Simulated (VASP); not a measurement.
A run of VASP 6.6.1 is set up as follows.

File INCAR:

```
SYSTEM = LaIn
PREC = Accurate
ENCUT = 600
EDIFF = 1E-7
ISMEAR = -1
SIGMA = 0.1
LREAL = .False.
LASPH = .True.
NELM = 60
ALGO = Normal
ISIF = 3
LWAVE = .False.
LCHARG = .False.
GGA = PS
IBRION = 2
NSW = 100
EDIFFG = -0.002
PSTRESS = 20.0
```

Contents of KPOINTS:

```
Automatic mesh
0
Gamma
  12 12 12
  0 0 0
```

Contents of POSCAR:

```
LaIn
1.0
    3.8958326728      0.0000000000      0.0000000000
    0.0000000000      3.8958326728      0.0000000000
    0.0000000000      0.0000000000      3.8958326728
La In
1 1
Direct
    0.5000000000      0.5000000000      0.5000000000
    0.0000000000      0.0000000000      0.0000000000
```

Potentials or basis: VASP PAW PBE potentials, release 64 (La, In_d).

Run with:

```bash
$ cat potpaw_PBE.64/La/POTCAR potpaw_PBE.64/In_d/POTCAR > POTCAR
$ mpirun -np 1 vasp_std > vasp.out
```

Predict the space group after relaxing (to 0.1 Å).

Pm-3m (No. 221).

Estimate the band gap on the k mesh.

zero (bands 12 and 13 overlap by 2.78 eV).

Estimate the relaxed volume.

28.53 Å³/atom.

What does it give for the relaxed cell?

a = 3.850 Å, b = 3.850 Å, c = 3.850 Å, α = 90.00°, β = 90.00°, γ = 90.00°.

Step by step:
| step | energy change (eV) | largest force (eV/Å) | pressure (GPa) | volume (Å³) |
| --- | --- | --- | --- | --- |
| 1 | 0.0000 | 0.0000 | -0.05 | 59.13 |
| 2 | 0.0306 | 0.0000 | 3.29 | 55.94 |
| 3 | 0.0121 | 0.0000 | 1.99 | 57.07 |

Caveat: the cell is relaxed towards a set pressure, so the run minimises the enthalpy, not the energy; the PAW data sets were made with another functional, which shifts forces and pressure a little; spin-orbit coupling is left out, which moves the levels of the heavy elements.

Time and hardware: the PBEsol cell relaxation behind this (2 atoms in its input) took 1.9 min on one MPI rank of AMD EPYC 9R45 (Zen 5). The host was shared, so the time is rough.
